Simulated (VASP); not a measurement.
# NbRu (P4/mmm) in VASP: single point with PBEsol

Aim: the single point of NbRu with PBEsol.

Program: VASP 6.6.1. These are calculated values, not measurements. Logs are shortened: lines on timing, memory, paths and dates and some standing lists are left out, and cuts for length are marked.

### Step 1. The cell of the first run

The structure is tetragonal, space group P4/mmm (No. 123). The conventional cell has a = 3.025 Å, b = 3.025 Å, c = 3.343 Å, α = 90.00°, β = 90.00°, γ = 90.00°. Nb (site symmetry 4/mmm) has 8 Ru at 2.71 Å and 6 Nb at 3.02 to 3.34 Å within 3.6 Å. Ru (site symmetry 4/mmm) has 8 Nb at 2.71 Å and 6 Ru at 3.02 to 3.34 Å within 3.6 Å.

### Step 2. Single point, PBEsol (strain -0.050 along x and y, +0.050 along z)

The input, INCAR:

```
SYSTEM = NbRu
ALGO     = Fast           ! electronic algorithm
EDIFF    = 1E-7           ! SCF threshold, eV
ENCUT    = 520            ! plane-wave cutoff, eV
GGA      = PS             ! functional
ISIF     = 2              ! what is computed and relaxed
ISMEAR   = 0              ! smearing method
LASPH    = .TRUE.         ! aspherical terms in the spheres
LCHARG   = .TRUE.         ! write CHGCAR
LELF     = .TRUE.         ! ELF
LREAL    = .FALSE.        ! projectors in reciprocal space
LVHAR    = .TRUE.       
LWAVE    = .FALSE.        ! write WAVECAR
NBANDS   = 20             ! bands
NELM     = 100            ! most SCF steps
PREC     = Accurate       ! precision mode
SIGMA    = 0.15           ! smearing width, eV
```

The input, KPOINTS:

```
k-points
0
G
  16 16 16
  0 0 0
```

The input, POSCAR:

```
NbRu
1.0
    3.0248000000      0.0000000000      0.0000000000
    0.0000000000      3.0248000000      0.0000000000
    0.0000000000      0.0000000000      3.3432000000
Nb Ru
1 1
Direct
    0.0000000000      0.0000000000      0.0000000000
    0.5000000000      0.5000000000      0.5000000000
```

Potentials or basis: VASP PAW PBE potentials, release 64 (Nb_sv, Ru_pv).

Launch:

```sh
> cat potpaw_PBE.64/Nb_sv/POTCAR potpaw_PBE.64/Ru_pv/POTCAR > POTCAR
> mpirun -np 1 vasp_std > vasp.out
```

OUTCAR:

```text
SYSTEM = NbRu
   EDIFF = 1E-7
   ENCUT = 520
   GGA = PS
   ISIF = 2
   ISMEAR = 0
   LASPH = .TRUE.
   LREAL = .FALSE.
   NELM = 100
   PREC = Accurate

 ion  position               nearest neighbor table
   1  0.000  0.000  0.000-   2 2.71   2 2.71   2 2.71   2 2.71   2 2.71   2 2.71   2 2.71   2 2.71

   2  0.500  0.500  0.500-   1 2.71   1 2.71   1 2.71   1 2.71   1 2.71   1 2.71   1 2.71   1 2.71

  LATTYP: Found a simple tetragonal cell.
 ALAT       =     3.0248000000
 C/A-ratio  =     1.1052631579

  Lattice vectors:

 A1 = (   3.0248000000,   0.0000000000,   0.0000000000)
 A2 = (   0.0000000000,   3.0248000000,   0.0000000000)
 A3 = (   0.0000000000,   0.0000000000,   3.3432000000)

Analysis of symmetry for initial positions (statically):
=====================================================================
 Subroutine PRICEL returns:
 Original cell was already a primitive cell.

 Routine SETGRP: Setting up the symmetry group for a
 simple tetragonal supercell.

 Subroutine GETGRP returns: Found 16 space group operations
 (whereof 16 operations were pure point group operations)
 out of a pool of 16 trial point group operations.

The static configuration has the point symmetry D_4h.

Analysis of symmetry for dynamics (positions and initial velocities):
=====================================================================
 Subroutine PRICEL returns:
 Original cell was already a primitive cell.

 Routine SETGRP: Setting up the symmetry group for a
 simple tetragonal supercell.

 Subroutine GETGRP returns: Found 16 space group operations
 (whereof 16 operations were pure point group operations)
 out of a pool of 16 trial point group operations.

The dynamic configuration has the point symmetry D_4h.

 Subroutine INISYM returns: Found 16 space group operations
 (whereof 16 operations are pure point group operations),
 and found     1 'primitive' translations

----------------------------------------------------------------------------------------

                                     Primitive cell

  volume of cell :      30.5883

  direct lattice vectors                    reciprocal lattice vectors
     3.024800000  0.000000000  0.000000000     0.330600370  0.000000000  0.000000000
     0.000000000  3.024800000  0.000000000     0.000000000  0.330600370  0.000000000
     0.000000000  0.000000000  3.343200000     0.000000000  0.000000000  0.299114621

  length of vectors
     3.024800000  3.024800000  3.343200000     0.330600370  0.330600370  0.299114621

  position of ions in fractional coordinates (direct lattice)
     0.000000000  0.000000000  0.000000000
     0.500000000  0.500000000  0.500000000

  ion indices of the primitive-cell ions
   primitive index   ion index
                 1           1
                 2           2

----------------------------------------------------------------------------------------

 KPOINTS: k-points

Automatic generation of k-mesh.
 Grid dimensions read from file:
 generate k-points for:   16   16   16

 Generating k-lattice:

  Cartesian coordinates                     Fractional coordinates (reciprocal lattice)
     0.020662523  0.000000000  0.000000000     0.062500000  0.000000000  0.000000000
     0.000000000  0.020662523  0.000000000     0.000000000  0.062500000  0.000000000
     0.000000000  0.000000000  0.018694664     0.000000000  0.000000000  0.062500000

  Length of vectors
     0.020662523  0.020662523  0.018694664

  Shift w.r.t. Gamma in fractional coordinates (k-lattice)
     0.000000000  0.000000000  0.000000000

 Subroutine IBZKPT returns following result:
 ===========================================

 Found    405 irreducible k-points:

 Following reciprocal coordinates:
            Coordinates               Weight
  0.000000  0.000000  0.000000      1.000000
  0.062500  0.000000  0.000000      4.000000
  0.125000  0.000000  0.000000      4.000000
  0.187500  0.000000  0.000000      4.000000
  0.250000  0.000000  0.000000      4.000000
  0.312500  0.000000  0.000000      4.000000
[... 16 lines left out ...]
  0.437500  0.125000  0.000000      8.000000
  0.500000  0.125000  0.000000      4.000000
 [... further k-points ...]
   k-points           NKPTS =    405   k-points in BZ     NKDIM =    405   number of bands    NBANDS=     20
   number of dos      NEDOS =    301   number of ions     NIONS =      2
   total plane-waves  NPLWV =  16128
   dimension x,y,z NGX =    24 NGY =   24 NGZ =   28
   dimension x,y,z NGXF=    48 NGYF=   48 NGZF=   56
   ions per type =               1   1
   NGX,Y,Z   is equivalent  to a cutoff of  13.19, 13.19, 13.92 a.u.
   NGXF,Y,Z  is equivalent  to a cutoff of  26.38, 26.38, 27.85 a.u.
 SYSTEM =  NbRu
   PREC   = accura    normal or accurate (medium, high low for compatibility)
   ISTART =      0    job   : 0-new  1-cont  2-samecut
   ICHARG =      2    charge: 1-file 2-atom 10-const
   ISPIN  =      1    spin polarized calculation?
   LNONCOLLINEAR =      F non collinear calculations
   LSORBIT =      F    spin-orbit coupling
   LASPH  =      T    aspherical Exc in radial PAW
   ENCUT  =  520.0 eV  38.22 Ry    6.18 a.u.   5.62  5.62  6.22*2*pi/ulx,y,z
   NELM   =    100;   NELMIN=  2; NELMDL= -5     # of ELM steps
   EDIFF  = 0.1E-06   stopping-criterion for ELM
   LREAL  =      F    real-space projection
   EDIFFG = 0.1E-05   stopping-criterion for IOM
   NSW    =      0    number of steps for IOM
   IBRION =     -1    ionic relax: 0-MD 1-quasi-New 2-CG
   NFREE  =      0    steps in history (QN), initial steepest desc. (CG)
   ISIF   =      2    stress and relaxation
   ISYM   =      2    0-nonsym 1-usesym 2-fastsym
   POTIM  = 0.5000    time-step for ionic-motion
   TEBEG  =    0.0;   TEEND  =   0.0 temperature during run
   PSTRESS=    0.0 pullay stress
   NELECT =      27.0000    total number of electrons
   NUPDOWN=      -1.0000    fix difference up-down
   EMIN   =  10.00;   EMAX   =-10.00  energy-range for DOS
   EFERMI =   0.00;   METHOD = LEGACY
   ISMEAR =     0;   SIGMA  =   0.15  broadening in eV -4-tet -1-fermi 0-gaus
   EFERMI_NEDOS =   21; number of points for ismear=-14 and -15
   IALGO  =     68    algorithm
   IMIX   =      4    mixing-type and parameters
     AMIX     =   0.40;   BMIX     =  1.00
     AMIX_MAG =   1.60;   BMIX_MAG =  1.00
  volume/ion in A,a.u.               =      15.29       103.21
  Fermi-wavevector in a.u.,A,eV,Ry     =   1.570402  2.967630 33.554180  2.466163
  Thomas-Fermi vector in A             =   2.672141
   LORBIT       =      0    0 simple, 1 ext, 2 COOP (PROOUT), +10 PAW based schemes
   GGA     = PS    functional components
   LHFCALC =     F    Hartree Fock is set to
   AEXX    =    0.0000 exact exchange contribution
   IVDW    =     0    specifies the selected vdW correction
   LEPSILON=     F    determine dielectric tensor
   LRPA    =     F    only Hartree local field effects (RPA)
 non-spin polarized calculation
 RMM-DIIS sequential band-by-band and
 Gauss-broadening in eV      SIGMA  =   0.15
  energy-cutoff  :      520.00
  volume of cell :       30.59
 maximum number of plane-waves:       840
 NGX is ok and might be reduce to    24
   NGX = 11   NGY = 11   NGZ = 13

 number of electron      27.0000001 magnetization

 Free energy of the ion-electron system (eV)
  ---------------------------------------------------
  ext. energy  EPLUGINS =         0.00000000
  ---------------------------------------------------
  free energy    TOTEN  =       -21.48367533 eV

  energy without entropy =      -21.45795509  energy(sigma->0) =      -21.47081521

 E-fermi :  12.8545     XC(G=0): -13.5359

 val. band max:       12.8480791547   @ k =   0.4375   0.0625   0.2500
 cond. band min:      12.8553406705   @ k =   0.2500   0.0625   0.1250
 fundamental gap:      0.0072615158
 Fermi energy:        12.8544750407

 k-point     1 :       0.0000    0.0000    0.0000
  band No.  band energies     occupation
      1     -42.4188      2.00000
      2     -30.0428      2.00000
      3     -29.9729      2.00000
      4     -29.9729      2.00000
      5     -18.3833      2.00000
      6     -18.2168      2.00000
[... 12 lines left out ...]
     19      19.9945      0.00000
     20      22.6222      0.00000

 k-point     2 :       0.0625    0.0000    0.0000
  band No.  band energies     occupation
      1     -42.4168      2.00000
      2     -30.0417      2.00000
      3     -29.9790      2.00000
      4     -29.9720      2.00000
      5     -18.3828      2.00000
      6     -18.2416      2.00000
[... 12 lines left out ...]
     19      20.4980      0.00000
     20      22.3352      0.00000

 k-point     3 :       0.1250    0.0000    0.0000
  band No.  band energies     occupation
      1     -42.4113      2.00000
      2     -30.0387      2.00000
      3     -29.9963      2.00000
      4     -29.9697      2.00000
      5     -18.3816      2.00000
      6     -18.3116      2.00000
[... 12 lines left out ...]
     19      21.5953      0.00000
     20      21.6061      0.00000

 k-point     4 :       0.1875    0.0000    0.0000
  band No.  band energies     occupation
      1     -42.4031      2.00000
      2     -30.0341      2.00000
      3     -30.0221      2.00000
      4     -29.9661      2.00000
      5     -18.4150      2.00000
      6     -18.3797      2.00000
[... 12 lines left out ...]
     19      20.6373      0.00000
     20      22.9447      0.00000

 k-point     5 :       0.2500    0.0000    0.0000
  band No.  band energies     occupation
      1     -42.3934      2.00000
      2     -30.0524      2.00000
      3     -30.0287      2.00000
      4     -29.9619      2.00000
      5     -18.5350      2.00000
      6     -18.3775      2.00000
[... 12 lines left out ...]
     19      19.6644      0.00000
     20      24.3875      0.00000
[... 353 lines left out ...]
      6     -18.3677      2.00000
[... 12 lines left out ...]
     19      19.4459      0.00000
     20      25.9671      0.00000

 k-point    22 :       0.3750    0.1250    0.0000
  band No.  band energies     occupation
      1     -42.3667      2.00000
      2     -30.1088      2.00000
      3     -30.0157      2.00000
      4     -29.9816      2.00000
      5     -18.7345      2.00000
      6     -18.3645      2.00000
[... 12 lines left out ...]
     19      18.7020      0.00000
     20      26.3353      0.00000

 k-point    23 :       0.4375    0.1250    0.0000
  band No.  band energies     occupation
      1     -42.3610      2.00000
      2     -30.1262      2.00000
      3     -30.0128      2.00000
      4     -29.9798      2.00000
      5     -18.7978      2.00000
      6     -18.3623      2.00000
[... 12 lines left out ...]
     19      18.3111      0.00000
     20      25.9324      0.00000

 k-point    24 :       0.5000    0.1250    0.0000
  band No.  band energies     occupation
      1     -42.3590      2.00000
      2     -30.1322      2.00000
      3     -30.0118      2.00000
      4     -29.9792      2.00000
      5     -18.8199      2.00000
      6     -18.3615      2.00000
[... 12 lines left out ...]
     19      18.2125      0.00000
     20      26.8670      0.00000

 [... further k-points ...]

------------------------ aborting loop because EDIFF is reached ----------------------------------------

  FORCE on cell =-STRESS in cart. coord.  units (eV):
  Direction    XX          YY          ZZ          XY          YZ          ZX
  --------------------------------------------------------------------------------------
  -------------------------------------------------------------------------------------
  Total        0.4561383      0.4561383      0.6971786      0.0000000      0.0000000      0.0000000
  in kB       23.8919400     23.8919400     36.5173252      0.0000000      0.0000000      0.0000000
  external PRESSURE =      28.1004017 kB  Pullay stress =       0.0000000 kB

 VOLUME and BASIS-vectors are now :
 -----------------------------------------------------------------------------
  energy-cutoff  :      520.00
  volume of cell :       30.59
      direct lattice vectors                 reciprocal lattice vectors
     3.024800000  0.000000000  0.000000000     0.330600370  0.000000000  0.000000000
     0.000000000  3.024800000  0.000000000     0.000000000  0.330600370  0.000000000
     0.000000000  0.000000000  3.343200000     0.000000000  0.000000000  0.299114621

 POSITION                                       TOTAL-FORCE (eV/Angst)
 -----------------------------------------------------------------------------------
      0.00000      0.00000      0.00000         0.000000      0.000000      0.000000
      1.51240      1.51240      1.67160         0.000000      0.000000      0.000000
 -----------------------------------------------------------------------------------
    total drift:                                0.000000      0.000000     -0.000000

  FREE ENERGIE OF THE ION-ELECTRON SYSTEM (eV)
  ---------------------------------------------------
  free  energy   TOTEN  =       -21.4836753267 eV

  energy  without entropy=      -21.4579550916  energy(sigma->0) =      -21.47081521
```

Run time: 2.5 min. Hardware: 1 thread of Intel Xeon 6975P-C (Granite Rapids), shared host; peak memory 0.34 GiB.

Results:

| Quantity | Value |
| --- | --- |
| Free energy | -21.4837 eV |
| Pressure | 2.8 GPa |
| Band gap on the k mesh | zero (an odd number of electrons rules out a gap without spin polarisation) |

Levels at points of the mesh, in eV from the Fermi level:
| k point | band 10 | band 11 | band 12 | band 13 | band 14 | band 15 | band 16 | band 17 |
| --- | --- | --- | --- | --- | --- | --- | --- | --- |
| (0.00, 0.00, 0.00) | -5.73 | -2.40 | -2.40 | -1.53 | 0.33 | 1.61 | 3.76 | 3.95 |
| (0.50, 0.00, 0.00) | -3.63 | -2.49 | -2.21 | -1.93 | -1.18 | -0.85 | 0.15 | 1.90 |
| (0.50, 0.50, 0.00) | -4.60 | -4.60 | 0.37 | 1.11 | 1.92 | 1.92 | 2.63 | 4.21 |
| (0.00, 0.00, 0.50) | -3.98 | -2.65 | -1.75 | -1.75 | -0.78 | 0.30 | 0.46 | 0.46 |
| (0.50, 0.00, 0.50) | -3.55 | -3.53 | -0.77 | 0.60 | 0.89 | 1.09 | 1.25 | 3.59 |
| (0.50, 0.50, 0.50) | -3.22 | -3.22 | -2.64 | -2.64 | -0.26 | 0.42 | 3.25 | 4.29 |

Caveat: the cell differs from its parent crystal (strain -0.050 along x and y, +0.050 along z); the PAW data sets were made with another functional, which shifts forces and pressure a little.
